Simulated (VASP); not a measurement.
# Settings for Pd: RPA pressure from two volumes

Pd, Im-3m (no. 229), 1 atom in the cell. PBE, RPA total energies; PAW potentials Pd_GW (PBE set). VASP 6.6.1.

Wanted: pressure from correlation alone within 0.3 GPa.

Long-wave limit: left out; k mesh of the exchange step: 8 × 8 × 8; Volumes (share of the given one): 0.97, 1.03.

## k mesh of the correlation step

| k mesh of the correlation step | Pressure from correlation alone (GPa) | Time (s) |
|---|---|---|
| 2x2x2 | -6.66 | 89 |
| 3x3x3 | -0.03 | 89 |
| 4x4x4 | -3.99 | 100 |
| 6x6x6 | -5.27 | 147 |
| 8x8x8 (reference) | -8.38 | 359 |

Chosen: 8x8x8; the next looser run is off by more than the tolerance, so convergence isn't shown beyond this value.

## The input

INCAR.step1:
```
SYSTEM = Pd
ALGO = Normal
EDIFF = 1E-8
ENCUT = 250
GGA = PE
ISMEAR = 0
KPAR = 4
LASPH = .TRUE.
LCHARG = .FALSE.
LREAL = .FALSE.
LWAVE = .TRUE.
PREC = Accurate
SIGMA = 0.1
```

INCAR.step2:
```
SYSTEM = Pd
AEXX = 1.0
AGGAC = 0.0
ALDAC = 0.0
ALGO = Eigenval
EDIFF = 1E-8
ENCUT = 250
GGA = PE
ISMEAR = 0
KPAR = 4
LASPH = .TRUE.
LCHARG = .FALSE.
LHFCALC = .TRUE.
LREAL = .FALSE.
LWAVE = .FALSE.
NELM = 1
PREC = Accurate
PRECFOCK = Fast
SIGMA = 0.1
```

INCAR.step3:
```
SYSTEM = Pd
ALGO = ACFDT
EDIFF = 1E-8
ENCUT = 250
GGA = PE
ISMEAR = 0
LASPH = .TRUE.
LCHARG = .FALSE.
LREAL = .FALSE.
LWAVE = .FALSE.
NOMEGA = 16
PREC = Accurate
PRECFOCK = Fast
SIGMA = 0.1
```

KPOINTS.step1:
```
k-points
0
Gamma
  8 8 8
```

KPOINTS.step3:
```
Automatic mesh
0
Gamma
  8 8 8
  0 0 0
```

POSCAR.step1:
```
Pd
1.0
   -1.5563982878      1.5563982878      1.5563982878
    1.5563982878     -1.5563982878      1.5563982878
    1.5563982878      1.5563982878     -1.5563982878
Pd
1
Direct
    0.0000000000      0.0000000000      0.0000000000
```

POSCAR.step4:
```
Pd
1.0
   -1.5878491511      1.5878491511      1.5878491511
    1.5878491511     -1.5878491511      1.5878491511
    1.5878491511      1.5878491511     -1.5878491511
Pd
1
Direct
    0.0000000000      0.0000000000      0.0000000000
```

Commands (each step's output is kept before the next begins):
```
cat potpaw_PBE.64/Pd_GW/POTCAR > POTCAR
cp INCAR.step1 INCAR
cp KPOINTS.step1 KPOINTS
cp POSCAR.step1 POSCAR
mpirun -np 4 vasp_std > vasp.out
cp INCAR.step2 INCAR
mpirun -np 4 vasp_std > vasp.out
rm WAVECAR CHG
cp INCAR.step3 INCAR
cp KPOINTS.step3 KPOINTS
mpirun -np 4 vasp_std > vasp.out
rm WAVECAR CHG
cp INCAR.step1 INCAR
cp KPOINTS.step1 KPOINTS
cp POSCAR.step4 POSCAR
mpirun -np 4 vasp_std > vasp.out
cp INCAR.step2 INCAR
mpirun -np 4 vasp_std > vasp.out
rm WAVECAR CHG
cp INCAR.step3 INCAR
cp KPOINTS.step3 KPOINTS
mpirun -np 4 vasp_std > vasp.out
```

The chosen input took VASP 6.6.1 359 s on 4 cores (Intel Xeon Platinum 8488C (Sapphire Rapids)), a shared host.
